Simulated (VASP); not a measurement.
# TlReCl3 under several levels and settings

Aim: see what TlReCl3 gives as the level of theory, the job and the settings change. The steps: relaxation of the start cell, second relaxation, reference run, full relaxation (PW91, through ASE) and self-consistent run (BLYP, cell expanded, through ASE). The cell is invented: it takes the structure of a Materials Project entry for CsPdCl3 (space group 221 there), with some of its atoms replaced by other elements, volume scaled by an estimate. It may not be a known or stable phase. Left out of this account: 1 further run (core levels: it ended without a result to show).

Main program and level: VASP 6.6.1; PBE, no spin polarisation; plane waves and PAW (Tl_d, Re, Cl), in the first sound run; inputs show where later runs differ.

## (1) Set-up

Before any relaxation, the start is as follows. It takes space group Pm-3m (No. 221, cubic). The conventional cell has a = 4.847 Å, b = 4.847 Å, c = 4.847 Å, α = 90.00°, β = 90.00°, γ = 90.00°. Nearest to Tl lie 12 Cl at 3.43 Å. Nearest to Re lie 6 Cl at 2.42 Å. Cl has 2 Re at 2.42 Å nearest. It derives from CsPdCl3. it takes the structure of a Materials Project entry for CsPdCl3 (space group 221 there), with some of its atoms replaced by other elements, volume scaled by an estimate. Farther neighbours and most contacts between anions are not listed.

## (2) Relaxation of the start cell

The start need not lie at this functional's minimum. ISIF = 3 frees volume, shape and positions, and EDIFFG sets the threshold on forces and stress at which the search stops. PBE, the usual starting point, adds the gradient of the density.

File INCAR:

```
SYSTEM = TlReCl3
PREC = Accurate
ENCUT = 400
EDIFF = 1E-06
NELM = 100
ISMEAR = -1
SIGMA = 0.05
LREAL = .FALSE.
ALGO = Normal
GGA = PE
LORBIT = 11
LWAVE = .FALSE.
LCHARG = .FALSE.
KPAR = 2
IBRION = 2
NSW = 60
ISIF = 3
EDIFFG = -0.01
```

File POSCAR:

```
TlReCl3
1.0
    4.8465260000      0.0000000000      0.0000000000
    0.0000000000      4.8465260000      0.0000000000
    0.0000000000      0.0000000000      4.8465260000
Tl Re Cl
1 1 3
Direct
    0.5000000000      0.5000000000      0.5000000000
    0.0000000000      0.0000000000      0.0000000000
    0.0000000000      0.0000000000      0.5000000000
    0.5000000000      0.0000000000      0.0000000000
    0.0000000000      0.5000000000      0.0000000000
```

File KPOINTS:

```
Automatic mesh
0
Gamma
5 5 5
0 0 0
```

PAW data sets: Tl_d, Re and Cl (PBE family, release 64).

Started as:

```
> mpirun -np 2 vasp_std
```

What it wrote:

```text
[banner, memory and clock lines left out]
running    2 mpi-ranks, on    1 nodes
 distrk:  each k-point on    1 cores,    2 groups
 distr:  one band on    1 cores,    1 groups

 POSCAR found type information on POSCAR TlReCl
 POSCAR found :  3 types and       5 ions
 LDA part: xc-table for (Slater+PW92), standard interpolation
 POSCAR, INCAR and KPOINTS ok, starting setup
 FFT: planning ... GRIDC
 FFT: planning ... GRID_SOFT
 FFT: planning ... GRID
 WAVECAR not read
 entering main loop
       N       E                     dE             d eps       ncg     rms          rms(c)
DAV:   1     0.216969106762E+03    0.21697E+03   -0.17630E+04   728   0.135E+03
DAV:   2    -0.613227820472E+01   -0.22310E+03   -0.22035E+03   824   0.321E+02
DAV:   3    -0.206248932758E+02   -0.14493E+02   -0.14445E+02   728   0.791E+01
DAV:   4    -0.210901006671E+02   -0.46521E+00   -0.46190E+00   616   0.116E+01
DAV:   5    -0.211200657544E+02   -0.29965E-01   -0.29941E-01   808   0.377E+00    0.229E+01
DAV:   6    -0.204947571402E+02    0.62531E+00   -0.27173E+00   800   0.209E+01    0.110E+01
DAV:   7    -0.204432801740E+02    0.51477E-01   -0.32162E-01   768   0.538E+00    0.492E+00
DAV:   8    -0.204400121170E+02    0.32681E-02   -0.44279E-02   672   0.161E+00    0.632E-01
DAV:   9    -0.204402945266E+02   -0.28241E-03   -0.73816E-03   736   0.101E+00    0.275E-01
DAV:  10    -0.204405250911E+02   -0.23056E-03   -0.76968E-04   680   0.179E-01    0.128E-01
DAV:  11    -0.204406336067E+02   -0.10852E-03   -0.29636E-04   648   0.119E-01    0.227E-02
DAV:  12    -0.204406325665E+02    0.10402E-05   -0.35450E-05   640   0.500E-02    0.997E-03
DAV:  13    -0.204406331927E+02   -0.62619E-06   -0.28303E-06   472   0.109E-02
   1 F= -.20440633E+02 E0= -.20404278E+02  d E =-.204406E+02
 curvature:   0.00 expect dE= 0.000E+00 dE for cont linesearch  0.000E+00
 trial: gam= 0.00000 g(F)=  0.000E+00 g(S)=  0.711E-01 ort = 0.000E+00 (trialstep = 0.100E+01)
 search vector abs. value=  0.711E-01
 bond charge predicted
       N       E                     dE             d eps       ncg     rms          rms(c)
DAV:   1    -0.210282337052E+02   -0.58760E+00   -0.14862E+01   704   0.701E+01    0.607E+00
DAV:   2    -0.205485734512E+02    0.47966E+00   -0.10010E+00   656   0.758E+00    0.221E+00
DAV:   3    -0.204674892173E+02    0.81084E-01   -0.36320E-01   744   0.508E+00    0.105E+00
DAV:   4    -0.204675136416E+02   -0.24424E-04   -0.61538E-03   640   0.629E-01    0.431E-01
DAV:   5    -0.204669815585E+02    0.53208E-03   -0.28672E-03   704   0.420E-01    0.639E-02
DAV:   6    -0.204669928663E+02   -0.11308E-04   -0.80242E-05   648   0.757E-02    0.254E-02
DAV:   7    -0.204669933528E+02   -0.48652E-06   -0.18676E-05   768   0.535E-02    0.663E-03
DAV:   8    -0.204669943097E+02   -0.95693E-06   -0.12382E-06   384   0.160E-02
   2 F= -.20466994E+02 E0= -.20426289E+02  d E =-.263611E-01
 trial-energy change:   -0.026361  1 .order   -0.027576   -0.071134    0.015982
 step:   0.8033(harm=  0.8165)  dis= 0.00000  next Energy=   -20.468575 (dE=-0.279E-01)
 bond charge predicted
       N       E                     dE             d eps       ncg     rms          rms(c)
DAV:   1    -0.204905191539E+02   -0.23526E-01   -0.59318E-01   720   0.148E+01    0.121E+00
DAV:   2    -0.204714598329E+02    0.19059E-01   -0.40496E-02   656   0.154E+00    0.413E-01
DAV:   3    -0.204684902756E+02    0.29696E-02   -0.13462E-02   760   0.975E-01    0.195E-01
DAV:   4    -0.204685160857E+02   -0.25810E-04   -0.22787E-04   680   0.140E-01    0.737E-02
DAV:   5    -0.204685176033E+02   -0.15176E-05   -0.85283E-05   672   0.617E-02    0.152E-02
DAV:   6    -0.204685207266E+02   -0.31233E-05   -0.31194E-06   584   0.174E-02    0.717E-03
DAV:   7    -0.204685211043E+02   -0.37771E-06   -0.28813E-07   344   0.858E-03
   3 F= -.20468521E+02 E0= -.20428600E+02  d E =-.278879E-01
 curvature:  -0.41 expect dE=-0.205E-06 dE for cont linesearch -0.205E-06
 trial: gam=-0.00266 g(F)=  0.106E-64 g(S)=  0.506E-06 ort = 0.190E-03 (trialstep = 0.961E+00)
 search vector abs. value=  0.104E-09
 reached required accuracy - stopping structural energy minimisation
```

The job ended after 25 s (2 MPI ranks of AMD EPYC 7R43, shared host; peak memory 0.32 GiB; 49 s of CPU time).

Lines that name or quote the potential files are left out of all logs, and their timing lines are given in words.

OUTCAR, selected parts (step 2):

```text
ion  position               nearest neighbor table
   1  0.500  0.500  0.500-
   2  0.000  0.000  0.000-   3 2.42   4 2.42   5 2.42   3 2.42   5 2.42   4 2.42
   3  0.000  0.000  0.500-   2 2.42   2 2.42
   4  0.500  0.000  0.000-   2 2.42   2 2.42
   5  0.000  0.500  0.000-   2 2.42   2 2.42

  LATTYP: Found a simple cubic cell.
 ALAT       =     4.8465260000

 Subroutine GETGRP returns: Found 48 space group operations
 (whereof 48 operations were pure point group operations)

The static configuration has the point symmetry O_h .

 Found     10 irreducible k-points:

   k-points           NKPTS =     10   k-points in BZ     NKDIM =     10   number of bands    NBANDS=     24

   dimension x,y,z NGX =    32 NGY =   32 NGZ =   32
   dimension x,y,z NGXF=    64 NGYF=   64 NGZF=   64

   ENCUT  =  400.0 eV  29.40 Ry    5.42 a.u.   7.90  7.90  7.90*2*pi/ulx,y,z

   NELECT =      41.0000    total number of electrons

 k-points in reciprocal lattice and weights: Automatic mesh
   0.00000000  0.00000000  0.00000000       0.008
   0.20000000  0.00000000  0.00000000       0.048
   0.40000000  0.00000000  0.00000000       0.048
   0.20000000  0.20000000  0.00000000       0.096
   0.40000000  0.20000000  0.00000000       0.192
   0.40000000  0.40000000  0.00000000       0.096
   0.20000000  0.20000000  0.20000000       0.064
   0.40000000  0.20000000  0.20000000       0.192
   0.40000000  0.40000000  0.20000000       0.192
   0.40000000  0.40000000  0.40000000       0.064

 average (electrostatic) potential at core
       1 -85.1613       2 -42.2341       3 -92.1705       4 -92.1705       5 -92.1705

 E-fermi :   5.0807

 k-point     1 :       0.0000    0.0000    0.0000
  band No.  band energies     occupation
    ...
     19       3.4836      2.00000
     20       3.4836      2.00000
     21       3.4836      2.00000
     22       4.8248      1.98807
     23       4.8248      1.98807
     24       6.5834      0.00000

 k-point     2 :       0.2000    0.0000    0.0000
  band No.  band energies     occupation
    ...
     18       0.9523      2.00000
     19       3.4916      2.00000
     20       4.0462      2.00000
     21       4.0462      2.00000
     22       4.8263      1.98771
     23       5.4024      0.00320
     24       7.5150      0.00000

 k-point     3 :       0.4000    0.0000    0.0000
  band No.  band energies     occupation
    ...
     18       1.5603      2.00000
     19       3.5046      2.00000
     20       4.8286      1.98715
     21       4.8758      1.96732
     22       4.8758      1.96732
     23       5.6312      0.00003
     24       6.3393      0.00000

  Total        0.0041798      0.0041798      0.0041798      0.0000000     -0.0000000      0.0000000
  in kB        0.0567336      0.0567336      0.0567336      0.0000000     -0.0000000      0.0000000
  external PRESSURE =       0.0567336 kB  Pullay stress =       0.0000000 kB

  energy-cutoff  :      400.00
  volume of cell :      118.04
      direct lattice vectors                 reciprocal lattice vectors
     4.905414387  0.000000000  0.000000000     0.203856376 -0.000000000  0.000000000
     0.000000000  4.905414387  0.000000000    -0.000000000  0.203856376  0.000000000
    -0.000000000 -0.000000000  4.905414387    -0.000000000 -0.000000000  0.203856376

 POSITION                                       TOTAL-FORCE (eV/Angst)
 -----------------------------------------------------------------------------------
      2.45271      2.45271      2.45271         0.000000     -0.000000      0.000000
      0.00000      0.00000      0.00000        -0.000000      0.000000      0.000000
     -0.00000     -0.00000      2.45271        -0.000000      0.000000      0.000000
      2.45271      0.00000      0.00000        -0.000000      0.000000      0.000000
      0.00000      2.45271      0.00000        -0.000000      0.000000      0.000000
 -----------------------------------------------------------------------------------
    total drift:                                0.000000      0.000000     -0.000000

  FREE ENERGIE OF THE ION-ELECTRON SYSTEM (eV)
  ---------------------------------------------------
  free  energy   TOTEN  =       -20.4685211043 eV

  energy  without entropy=      -20.3886780126  energy(sigma->0) =      -20.42859956

 reached required accuracy - stopping structural energy minimisation

 total charge
# of ion       s       p       d       tot
------------------------------------------
    1        1.322   0.086   9.670  11.078
    2        0.357   0.346   4.929   5.631
    3        1.593   3.504   0.000   5.097
    4        1.593   3.504   0.000   5.097
    5        1.593   3.504   0.000   5.097
--------------------------------------------------
tot          6.457  10.943  14.599  31.999

[... 3 further parts left out ...]
```

CONTCAR:

```
TlReCl3
   1.00000000000000
     4.9054143872459166    0.0000000000000000    0.0000000000000000
     0.0000000000000000    4.9054143872459166    0.0000000000000000
    -0.0000000000000000   -0.0000000000000000    4.9054143872459166
  Tl              Re              Cl
     1     1     3
Direct
     0.5000000000000000    0.5000000000000000    0.5000000000000000
     0.0000000000000000    0.0000000000000000    0.0000000000000000
     0.0000000000000000    0.0000000000000000    0.5000000000000000
     0.5000000000000000    0.0000000000000000    0.0000000000000000
     0.0000000000000000    0.5000000000000000    0.0000000000000000
```

This run has no spin polarisation, although Re can carry a moment. Its electron count is odd, so without a moment it is a metal by construction. The k-mesh is coarse for a metal. LASPH is off, so gradient terms of the non-spherical density inside the spheres are left out; for open d or f shells this can shift gaps and moments. The data set Re keeps the semicore shell frozen, which is cheaper and a little less accurate. The run keeps the 48 symmetry operations of its start, so it cannot find a distortion of lower symmetry.

The steps of the relaxation:

| step | energy less that of the first step (eV) | largest force (eV/Å) | pressure (GPa) | volume (Å³) |
| --- | --- | --- | --- | --- |
| 1 | 0.0000 | 0.0000 | 2.21 | 113.84 |
| 2 | -0.0264 | 0.0000 | -0.47 | 119.08 |
| 3 | -0.0279 | 0.0000 | 0.01 | 118.04 |

| conventional cell, symmetrised | before | after | change |
| --- | --- | --- | --- |
| a (Å) | 4.847 | 4.905 | +1.2 % |
| b (Å) | 4.847 | 4.905 | +1.2 % |
| c (Å) | 4.847 | 4.905 | +1.2 % |
| volume (Å³/atom) | 22.77 | 23.61 | +3.7 % |

Final coordinates:

```xyz
5
Lattice="4.9054 0.0000 0.0000 0.0000 4.9054 0.0000 0.0000 0.0000 4.9054" Properties=species:S:1:pos:R:3 pbc="T T T"
Tl    2.4527    2.4527    2.4527
Re    0.0000    0.0000    0.0000
Cl    0.0000    0.0000    2.4527
Cl    2.4527    0.0000    0.0000
Cl    0.0000    2.4527    0.0000
```

This step gave:

* electrons: 41
* bands: 24
* irreducible k-points: 10
* symmetry operations: 48
* free energy (TOTEN): -20.47 eV
* energy at zero smearing: -20.43 eV
* Fermi energy: 5.081 eV
* pressure: 0.005673 GPa
* metallic: yes
* SCF cycles over all ionic steps: 28

It ends with forces that vanish by symmetry and a pressure of 0.01 GPa.

## (3) Second relaxation

A relaxation keeps the plane waves of the cell it began with, so it is repeated from the new cell, on a basis made for it.

INCAR is that of step 2.

Changes to POSCAR since step 2:

```diff
@@ -2,5 +2,5 @@
 1.0
-    4.8465260000      0.0000000000      0.0000000000
-    0.0000000000      4.8465260000      0.0000000000
-    0.0000000000      0.0000000000      4.8465260000
+    4.9054143872      0.0000000000      0.0000000000
+    0.0000000000      4.9054143872      0.0000000000
+    0.0000000000      0.0000000000      4.9054143872
 Tl Re Cl
```

KPOINTS is that of step 2.

Started as:

```
> mpirun -np 2 vasp_std
```

What it wrote:

```text
[... set-up lines as in an earlier step ...]
 entering main loop
       N       E                     dE             d eps       ncg     rms          rms(c)
DAV:   1     0.203210425532E+03    0.20321E+03   -0.17439E+04   736   0.134E+03
DAV:   2    -0.740753918350E+01   -0.21062E+03   -0.20842E+03   832   0.308E+02
DAV:   3    -0.206567276322E+02   -0.13249E+02   -0.13203E+02   728   0.750E+01
DAV:   4    -0.211160117293E+02   -0.45928E+00   -0.45661E+00   600   0.113E+01
DAV:   5    -0.211907675914E+02   -0.74756E-01   -0.73940E-01   856   0.513E+00    0.209E+01
DAV:   6    -0.205291737225E+02    0.66159E+00   -0.30235E+00   800   0.214E+01    0.101E+01
DAV:   7    -0.204760443533E+02    0.53129E-01   -0.30818E-01   760   0.540E+00    0.474E+00
DAV:   8    -0.204705759454E+02    0.54684E-02   -0.48064E-02   736   0.157E+00    0.649E-01
DAV:   9    -0.204710596111E+02   -0.48367E-03   -0.63826E-03   680   0.960E-01    0.285E-01
DAV:  10    -0.204713673387E+02   -0.30773E-03   -0.82963E-04   768   0.202E-01    0.126E-01
DAV:  11    -0.204714734816E+02   -0.10614E-03   -0.31086E-04   648   0.129E-01    0.253E-02
DAV:  12    -0.204714771983E+02   -0.37167E-05   -0.37696E-05   696   0.558E-02    0.106E-02
DAV:  13    -0.204714772849E+02   -0.86613E-07   -0.17729E-06   440   0.127E-02
   1 F= -.20471477E+02 E0= -.20431553E+02  d E =-.204715E+02
 curvature:   0.00 expect dE= 0.000E+00 dE for cont linesearch  0.000E+00
 trial: gam= 0.00000 g(F)=  0.000E+00 g(S)=  0.108E-04 ort = 0.000E+00 (trialstep = 0.100E+01)
 search vector abs. value=  0.108E-04
 reached required accuracy - stopping structural energy minimisation
```

The job ended after 12 s (2 MPI ranks; peak memory 0.3 GiB; 23 s of CPU time).

OUTCAR, selected parts (step 3):

```text
  LATTYP: Found a simple cubic cell.
 ALAT       =     4.9054143872

The static configuration has the point symmetry O_h .

 Found     10 irreducible k-points:

   ENCUT  =  400.0 eV  29.40 Ry    5.42 a.u.   8.00  8.00  8.00*2*pi/ulx,y,z

   NELECT =      41.0000    total number of electrons

 E-fermi :   5.0804

 k-point     1 :       0.0000    0.0000    0.0000
  band No.  band energies     occupation
    ...
     19       3.4835      2.00000
     20       3.4835      2.00000
     21       3.4835      2.00000
     22       4.8247      1.98804
     23       4.8247      1.98804
     24       6.5833      0.00000

 k-point     2 :       0.2000    0.0000    0.0000
  band No.  band energies     occupation
    ...
     18       0.9521      2.00000
     19       3.4914      2.00000
     20       4.0459      2.00000
     21       4.0459      2.00000
     22       4.8262      1.98770
     23       5.4022      0.00320
     24       7.5151      0.00000

  Total        0.0193438      0.0193438      0.0193438      0.0000000      0.0000000     -0.0000000
  in kB        0.2625573      0.2625573      0.2625573      0.0000000      0.0000000     -0.0000000
  external PRESSURE =       0.2625573 kB  Pullay stress =       0.0000000 kB

  energy-cutoff  :      400.00
  volume of cell :      118.04
      direct lattice vectors                 reciprocal lattice vectors
     4.905414387  0.000000000  0.000000000     0.203856376  0.000000000  0.000000000
     0.000000000  4.905414387  0.000000000     0.000000000  0.203856376  0.000000000
     0.000000000  0.000000000  4.905414387     0.000000000  0.000000000  0.203856376

 POSITION                                       TOTAL-FORCE (eV/Angst)
 -----------------------------------------------------------------------------------
      2.45271      2.45271      2.45271         0.000000      0.000000      0.000000
      0.00000      0.00000      0.00000         0.000000      0.000000      0.000000
      0.00000      0.00000      2.45271         0.000000      0.000000      0.000000
      2.45271      0.00000      0.00000         0.000000      0.000000      0.000000
      0.00000      2.45271      0.00000         0.000000      0.000000      0.000000
 -----------------------------------------------------------------------------------
    total drift:                                0.000000      0.000000     -0.000000

  FREE ENERGIE OF THE ION-ELECTRON SYSTEM (eV)
  ---------------------------------------------------
  free  energy   TOTEN  =       -20.4714772849 eV

  energy  without entropy=      -20.3916279530  energy(sigma->0) =      -20.43155262

 total charge
# of ion       s       p       d       tot
------------------------------------------
    1        1.322   0.086   9.670  11.078
    2        0.357   0.346   4.928   5.631
    3        1.593   3.504   0.000   5.097
    4        1.593   3.504   0.000   5.097
    5        1.593   3.504   0.000   5.097
--------------------------------------------------
tot          6.457  10.944  14.599  32.001

[... 5 parts as in an earlier step ...]

[... 6 further parts left out ...]
```

CONTCAR:

```
TlReCl3
   1.00000000000000
     4.9054143871999996    0.0000000000000000    0.0000000000000000
     0.0000000000000000    4.9054143871999996    0.0000000000000000
     0.0000000000000000    0.0000000000000000    4.9054143871999996
  Tl              Re              Cl
     1     1     3
Direct
     0.5000000000000000    0.5000000000000000    0.5000000000000000
     0.0000000000000000    0.0000000000000000    0.0000000000000000
     0.0000000000000000    0.0000000000000000    0.5000000000000000
     0.5000000000000000    0.0000000000000000    0.0000000000000000
     0.0000000000000000    0.5000000000000000    0.0000000000000000
```

Little changed from the start: no atom moved by 0.005 Å and no cell edge by 0.1 %.

Numbers from this step:

```
Fermi energy                    : 5.080 eV
pressure                        : 0.02626 GPa
SCF cycles over all ionic steps : 13
```

It ends with forces that vanish by symmetry and a pressure of 0.03 GPa. The volume moved by under 0.01 %: the run met its threshold at the first step.

## (4) Reference run

A single point gives energy, forces and stress at these settings.

Changes to INCAR since step 3:

```diff
@@ -14,5 +14,2 @@
 KPAR = 2
-IBRION = 2
-NSW = 60
-ISIF = 3
-EDIFFG = -0.01
+ISIF = 2
```

POSCAR is that of step 3.

KPOINTS is that of step 3.

Started as:

```
> mpirun -np 2 vasp_std
```

What it wrote:

```text
[... set-up lines as in an earlier step ...]
 entering main loop
       N       E                     dE             d eps       ncg     rms          rms(c)
[... 13 cycles as in an earlier step ...]
   1 F= -.20471477E+02 E0= -.20431553E+02  d E =-.798493E-01
```

Wall time 12 s (2 MPI ranks); peak memory 0.31 GiB; 22 s of CPU time.

Parts of OUTCAR (step 4):

```text
The static configuration has the point symmetry O_h .

 Found     10 irreducible k-points:

   NELECT =      41.0000    total number of electrons

 E-fermi :   5.0804

[... 20 parts as in an earlier step ...]
```

This step gave:

```
SCF cycles : 13
```

The pressure is 0.03 GPa and the largest force 0.000 eV/Å.

(Part 1 of 2 ends here.)

[Lines on the potential files, build, host, timing and source positions are cut from VASP's logs without a mark.]

[Logs are printed without paths, hosts, clocks, repeated set-up lines and the standing remarks that a program may print on its own settings, such as how far it seeks lower states.]

[Hosts, paths, dates, database ids (printed as entryN), source tags and the programs' standing remarks are cut or masked in the printed files.]

[A measured line is paired with the nearest computed mode of its activity, which favours agreement.]

[In band tables of VASP the shares of atoms and orbitals are scaled to a sum of 1 inside the atoms' spheres.]
